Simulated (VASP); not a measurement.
# ZrSiRu (P-62m) in VASP: further runs, part 2 of 3

VASP 6.6.1. The steps go on from the part before.

## Step 3: Single point, PBEsol (volume scaled by 0.94, then relaxed in part)

The input, INCAR:

```
SYSTEM = ZrSiRu
ALGO     = Fast           ! electronic algorithm
EDIFF    = 1E-6           ! SCF threshold, eV
ENCUT    = 520            ! plane-wave cutoff, eV
GGA      = PS             ! functional
ISIF     = 2              ! what is computed and relaxed
ISMEAR   = 0              ! smearing method
LASPH    = .True.         ! aspherical terms in the spheres
LCHARG   = .False.        ! write CHGCAR
LREAL    = .False.        ! projectors in reciprocal space
LWAVE    = .False.        ! write WAVECAR
NBANDS   = 55             ! bands
NELM     = 80             ! most SCF steps
PREC     = Accurate       ! precision mode
SIGMA    = 0.1            ! smearing width, eV
```

The input, KPOINTS:

```
k-points
0
Gamma
  6 6 10
  0 0 0
```

The input, POSCAR:

```
ZrSiRu
1.0
    6.5121309113      0.0000000000      0.0000000000
   -3.2560654556      5.6396708019      0.0000000000
    0.0000000000      0.0000000000      3.5901949924
Zr Si Ru
3 3 3
Direct
    0.5856442067      0.0000000000      0.5000000000
    0.4143557933      0.4143557933      0.5000000000
    0.0000000000      0.5856442067      0.5000000000
    0.0000000000      0.0000000000      0.5000000000
    0.3333333333      0.6666666667      0.0000000000
    0.6666666667      0.3333333333      0.0000000000
    0.2454643325      0.0000000000      0.0000000000
    0.7545356675      0.7545356675      0.0000000000
    0.0000000000      0.2454643325      0.0000000000
```

Potentials or basis: VASP PAW PBE potentials, release 64 (Zr_sv, Si, Ru_pv).

Started as:

```
cat potpaw_PBE.64/Zr_sv/POTCAR potpaw_PBE.64/Si/POTCAR potpaw_PBE.64/Ru_pv/POTCAR > POTCAR
mpirun -np 1 vasp_std > vasp.out
```

OUTCAR:

```text
SYSTEM = ZrSiRu
   EDIFF = 1E-6
   ENCUT = 520
   GGA = PS
   ISIF = 2
   ISMEAR = 0
   LASPH = .True.
   LREAL = .False.
   NELM = 80
   PREC = Accurate

 ion  position               nearest neighbor table
   1  0.586  0.000  0.500-   6 2.66   6 2.66   5 2.66   5 2.66   4 2.70   7 2.85   7 2.85   8 2.96
                             8 2.96   9 2.96   9 2.96   2 3.40   2 3.40   3 3.40   3 3.40
   2  0.414  0.414  0.500-   5 2.66   5 2.66   6 2.66   6 2.66   4 2.70   8 2.85   8 2.85   7 2.96
                             7 2.96   9 2.96   9 2.96   1 3.40   1 3.40   3 3.40   3 3.40
   3  0.000  0.586  0.500-   5 2.66   5 2.66   6 2.66   6 2.66   4 2.70   9 2.85   9 2.85   7 2.96
                             7 2.96   8 2.96   8 2.96   1 3.40   2 3.40   1 3.40   2 3.40
   4  0.000  0.000  0.500-   9 2.40   9 2.40   8 2.40   8 2.40   7 2.40   7 2.40   3 2.70   2 2.70
                             1 2.70
   5  0.333  0.667  0.000-   7 2.51   9 2.51   8 2.51   3 2.66   3 2.66   1 2.66   1 2.66   2 2.66
                             2 2.66
   6  0.667  0.333  0.000-   9 2.51   7 2.51   8 2.51   1 2.66   1 2.66   3 2.66   3 2.66   2 2.66
                             2 2.66
   7  0.245  0.000  0.000-   4 2.40   4 2.40   5 2.51   6 2.51   9 2.77   8 2.77   1 2.85   1 2.85
                             2 2.96   2 2.96   3 2.96   3 2.96
   8  0.755  0.755  0.000-   4 2.40   4 2.40   6 2.51   5 2.51   9 2.77   7 2.77   2 2.85   2 2.85
                             1 2.96   1 2.96   3 2.96   3 2.96
   9  0.000  0.245  0.000-   4 2.40   4 2.40   6 2.51   5 2.51   8 2.77   7 2.77   3 2.85   3 2.85
                             1 2.96   1 2.96   2 2.96   2 2.96

  LATTYP: Found a hexagonal cell.
 ALAT       =     6.5121309113
 C/A-ratio  =     0.5513087868

  Lattice vectors:

 A1 = (   6.5121309113,   0.0000000000,   0.0000000000)
 A2 = (  -3.2560654556,   5.6396708019,   0.0000000000)
 A3 = (   0.0000000000,   0.0000000000,   3.5901949924)

Analysis of symmetry for initial positions (statically):
=====================================================================
 Subroutine PRICEL returns:
 Original cell was already a primitive cell.

 Routine SETGRP: Setting up the symmetry group for a
 hexagonal supercell.

 Subroutine GETGRP returns: Found 12 space group operations
[... 156 lines left out ...]
   GGA     = PS    functional components
   LHFCALC =     F    Hartree Fock is set to
   AEXX    =    0.0000 exact exchange contribution
   IVDW    =     0    specifies the selected vdW correction
   LEPSILON=     F    determine dielectric tensor
   LRPA    =     F    only Hartree local field effects (RPA)
 non-spin polarized calculation
 RMM-DIIS sequential band-by-band and
 Gauss-broadening in eV      SIGMA  =   0.10
  energy-cutoff  :      520.00
  volume of cell :      131.85
 maximum number of plane-waves:      3576
   NGX = 25   NGY = 25   NGZ = 13

 number of electron      90.0000011 magnetization

 Free energy of the ion-electron system (eV)
  ---------------------------------------------------
  ext. energy  EPLUGINS =         0.00000000
  ---------------------------------------------------
  free energy    TOTEN  =       -83.44877828 eV

  energy without entropy =      -83.41724370  energy(sigma->0) =      -83.43301099

 E-fermi :  12.0274     XC(G=0): -12.8229

 val. band max:       12.0233771739   @ k =   0.3333   0.1667   0.4000
 cond. band min:      12.0428958733   @ k =   0.3333   0.0000   0.4000
 fundamental gap:      0.0195186994
 Fermi energy:        12.0273755392

 k-point     1 :       0.0000    0.0000    0.0000
  band No.  band energies     occupation
      1     -36.4224      2.00000
      2     -36.3850      2.00000
      3     -36.3850      2.00000
      4     -30.8392      2.00000
      5     -30.6359      2.00000
      6     -30.6359      2.00000
[... 1381 lines left out ...]
     54      14.8055      0.00000
     55      15.5447      0.00000

 [... further k-points ...]
[... 5 lines left out ...]
  --------------------------------------------------------------------------------------
  -------------------------------------------------------------------------------------
  Total       12.1370717     12.1370717     12.1593693      0.0000000     -0.0000000     -0.0000000
  in kB      147.4787974    147.4787974    147.7497377      0.0000000     -0.0000000     -0.0000000
  external PRESSURE =     147.5691108 kB  Pullay stress =       0.0000000 kB

 VOLUME and BASIS-vectors are now :
 -----------------------------------------------------------------------------
  energy-cutoff  :      520.00
  volume of cell :      131.85
      direct lattice vectors                 reciprocal lattice vectors
     6.512130911  0.000000000  0.000000000     0.153559567  0.088657657  0.000000000
    -3.256065456  5.639670802  0.000000000     0.000000000  0.177315314  0.000000000
     0.000000000  0.000000000  3.590194992     0.000000000  0.000000000  0.278536403

 POSITION                                       TOTAL-FORCE (eV/Angst)
 -----------------------------------------------------------------------------------
      3.81379      0.00000      1.79510         0.000711     -0.000000      0.000000
      1.34917      2.33683      1.79510        -0.000355     -0.000616      0.000000
     -1.90690      3.30284      1.79510        -0.000355      0.000616      0.000000
      0.00000      0.00000      1.79510        -0.000000     -0.000000      0.000000
     -0.00000      3.75978      0.00000        -0.000000     -0.000000      0.000000
      3.25607      1.87989      0.00000         0.000000     -0.000000      0.000000
      1.59850      0.00000      0.00000         0.002797     -0.000000     -0.000000
      2.45682      4.25533      0.00000        -0.001398     -0.002422      0.000000
     -0.79925      1.38434      0.00000        -0.001398      0.002422     -0.000000
 -----------------------------------------------------------------------------------
    total drift:                                0.000000      0.000000      0.000000

  FREE ENERGIE OF THE ION-ELECTRON SYSTEM (eV)
  ---------------------------------------------------
  free  energy   TOTEN  =       -83.4487782826 eV

  energy  without entropy=      -83.4172437044  energy(sigma->0) =      -83.43301099
```

Wall time 4 min (1 thread of Intel Xeon 6975P-C (Granite Rapids), shared host); peak memory 0.4 GiB.

What came out:

```yaml
Free_energy: -83.4488 eV
Pressure: 14.8 GPa
Band_gap_on_the_k_mesh: zero (band 45 reaches 12.82 eV, above the bottom of band 46 at 11.38 eV)
```

Forces in eV/Å, atoms in the order of the input:
```
Zr   0.001  0.000  0.000
Zr   0.000 -0.001  0.000
Zr   0.000  0.001  0.000
Si   0.000  0.000  0.000
Si   0.000  0.000  0.000
Si   0.000  0.000  0.000
Ru   0.003  0.000  0.000
Ru  -0.001 -0.002  0.000
Ru  -0.001  0.002  0.000
```

Levels at points of the mesh, in eV from the Fermi level:
```
           k point  band 42  band 43  band 44  band 45  band 46  band 47  band 48  band 49
(0.00, 0.00, 0.00)    -1.68    -0.21     0.22     0.22     0.44     0.65     0.65     1.21
(0.50, 0.00, 0.00)    -1.17    -1.15    -0.73    -0.30     0.17     0.58     0.84     1.24
(0.00, 0.00, 0.50)    -1.14    -1.10    -0.90    -0.90    -0.39    -0.39     0.76     1.52
(0.50, 0.00, 0.50)    -1.50    -1.35    -1.25    -1.08    -0.59    -0.54     0.73     1.82
```

Caveat: the PAW data sets were made with another functional, which shifts forces and pressure a little.

## Step 4: Single point, PBEsol (volume scaled by 0.97, then relaxed in part)

The input, INCAR:

```
  PREC = Accurate
  ENCUT = 520
  EDIFF = 1E-6
  ISMEAR = 0
  SIGMA = 0.1
  LREAL = F
  LASPH = T
  NELM = 100
  ALGO = Fast
  ISIF = 2
  LWAVE = F
  LCHARG = F
  GGA = PS
  NBANDS = 55
```

The input, KPOINTS:

```
regular mesh
0
Gamma
  6 6 10
```

The input, POSCAR:

```
ZrSiRu
1.0
    6.5735424444      0.0000000000      0.0000000000
   -3.2867712222      5.6928547497      0.0000000000
    0.0000000000      0.0000000000      3.6358773069
Zr Si Ru
3 3 3
Direct
    0.5855187985      0.0000000000      0.5000000000
    0.4144812015      0.4144812015      0.5000000000
    0.0000000000      0.5855187985      0.5000000000
    0.0000000000      0.0000000000      0.5000000000
    0.3333333333      0.6666666667      0.0000000000
    0.6666666667      0.3333333333      0.0000000000
    0.2449014969      0.0000000000      0.0000000000
    0.7550985031      0.7550985031      0.0000000000
    0.0000000000      0.2449014969      0.0000000000
```

Started as:

```
cat potpaw_PBE.64/Zr_sv/POTCAR potpaw_PBE.64/Si/POTCAR potpaw_PBE.64/Ru_pv/POTCAR > POTCAR
mpirun -np 1 vasp_std > vasp.out
```

Wall time 5.1 min (1 thread of Intel Xeon 6975P-C (Granite Rapids), shared host); peak memory 0.41 GiB.

It converged, with:

- Free energy: -83.7326 eV
- Pressure: 6.9 GPa
- Largest force: 0.005 eV/Å
- Band gap on the k mesh: zero (band 45 reaches 12.33 eV, above the bottom of band 46 at 10.93 eV)

Forces in eV/Å, atoms in the order of the input:
```
Zr   0.000  0.000  0.000
Zr   0.000  0.000  0.000
Zr   0.000  0.000  0.000
Si   0.000  0.000  0.000
Si   0.000  0.000  0.000
Si   0.000  0.000  0.000
Ru   0.005  0.000  0.000
Ru  -0.002 -0.004  0.000
Ru  -0.002  0.004  0.000
```

Levels at points of the mesh, in eV from the Fermi level:
```csv
k point,band 42,band 43,band 44,band 45,band 46,band 47,band 48,band 49
"(0.00, 0.00, 0.00)",-1.60,-0.18,0.24,0.24,0.37,0.62,0.63,1.19
"(0.50, 0.00, 0.00)",-1.13,-1.08,-0.73,-0.24,0.17,0.58,0.81,1.23
"(0.00, 0.00, 0.50)",-1.12,-1.03,-0.87,-0.87,-0.37,-0.37,0.74,1.51
"(0.50, 0.00, 0.50)",-1.46,-1.27,-1.17,-1.05,-0.58,-0.53,0.73,1.77
```

Caveat: the PAW data sets were made with another functional, which shifts forces and pressure a little.

## Step 5: Single point, PBEsol

The input, INCAR:

```
SYSTEM = ZrSiRu
ALGO = Fast
EDIFF = 1E-6
ENCUT = 520
GGA = PS
ISIF = 2
ISMEAR = 0
LASPH = .TRUE.
LCHARG = .FALSE.
LREAL = .FALSE.
LWAVE = .FALSE.
NBANDS = 55
NELM = 60
PREC = Accurate
SIGMA = 0.1
```

The input, KPOINTS:

```
k-points
0
G
  6 6 10
  0 0 0
```

The input, POSCAR:

```
ZrSiRu
1.0
    6.6347837282      0.0000000000      0.0000000000
   -3.3173918641      5.7458912572      0.0000000000
    0.0000000000      0.0000000000      3.6794498364
Zr Si Ru
3 3 3
Direct
    0.5854633809      0.0000000000      0.5000000000
    0.4145366191      0.4145366191      0.5000000000
    0.0000000000      0.5854633809      0.5000000000
    0.0000000000      0.0000000000      0.5000000000
    0.3333333333      0.6666666667      0.0000000000
    0.6666666667      0.3333333333      0.0000000000
    0.2443416635      0.0000000000      0.0000000000
    0.7556583365      0.7556583365      0.0000000000
    0.0000000000      0.2443416635      0.0000000000
```

Started as:

```
cat potpaw_PBE.64/Zr_sv/POTCAR potpaw_PBE.64/Si/POTCAR potpaw_PBE.64/Ru_pv/POTCAR > POTCAR
mpirun -np 1 vasp_std > vasp.out
```

Run time: 4.9 min. Hardware: 1 thread of Intel Xeon 6975P-C (Granite Rapids), shared host; peak memory 0.43 GiB.

The run converged. Its results:

```yaml
Free_energy: -83.8251 eV
Pressure: 0.2 GPa
Largest_force: 0.005 eV/Å
Band_gap_on_the_k_mesh: zero (band 45 reaches 11.86 eV, above the bottom of band 46 at 10.51 eV)
```

Forces in eV/Å, atoms in the order of the input:
```
Zr   0.000  0.000  0.000
Zr   0.000  0.000  0.000
Zr   0.000  0.000  0.000
Si   0.000  0.000  0.000
Si   0.000  0.000  0.000
Si   0.000  0.000  0.000
Ru   0.005  0.000  0.000
Ru  -0.002 -0.004  0.000
Ru  -0.002  0.004  0.000
```

Levels at points of the mesh, in eV from the Fermi level:
```tsv
k point	band 42	band 43	band 44	band 45	band 46	band 47	band 48	band 49
(0.00, 0.00, 0.00)	-1.52	-0.15	0.26	0.26	0.31	0.60	0.62	1.18
(0.50, 0.00, 0.00)	-1.09	-1.01	-0.72	-0.20	0.17	0.57	0.78	1.21
(0.00, 0.00, 0.50)	-1.10	-0.97	-0.84	-0.84	-0.35	-0.35	0.73	1.49
(0.50, 0.00, 0.50)	-1.41	-1.20	-1.10	-1.02	-0.56	-0.51	0.73	1.72
```

Caveat: the PAW data sets were made with another functional, which shifts forces and pressure a little.

(Continued in part 3 of 3.)
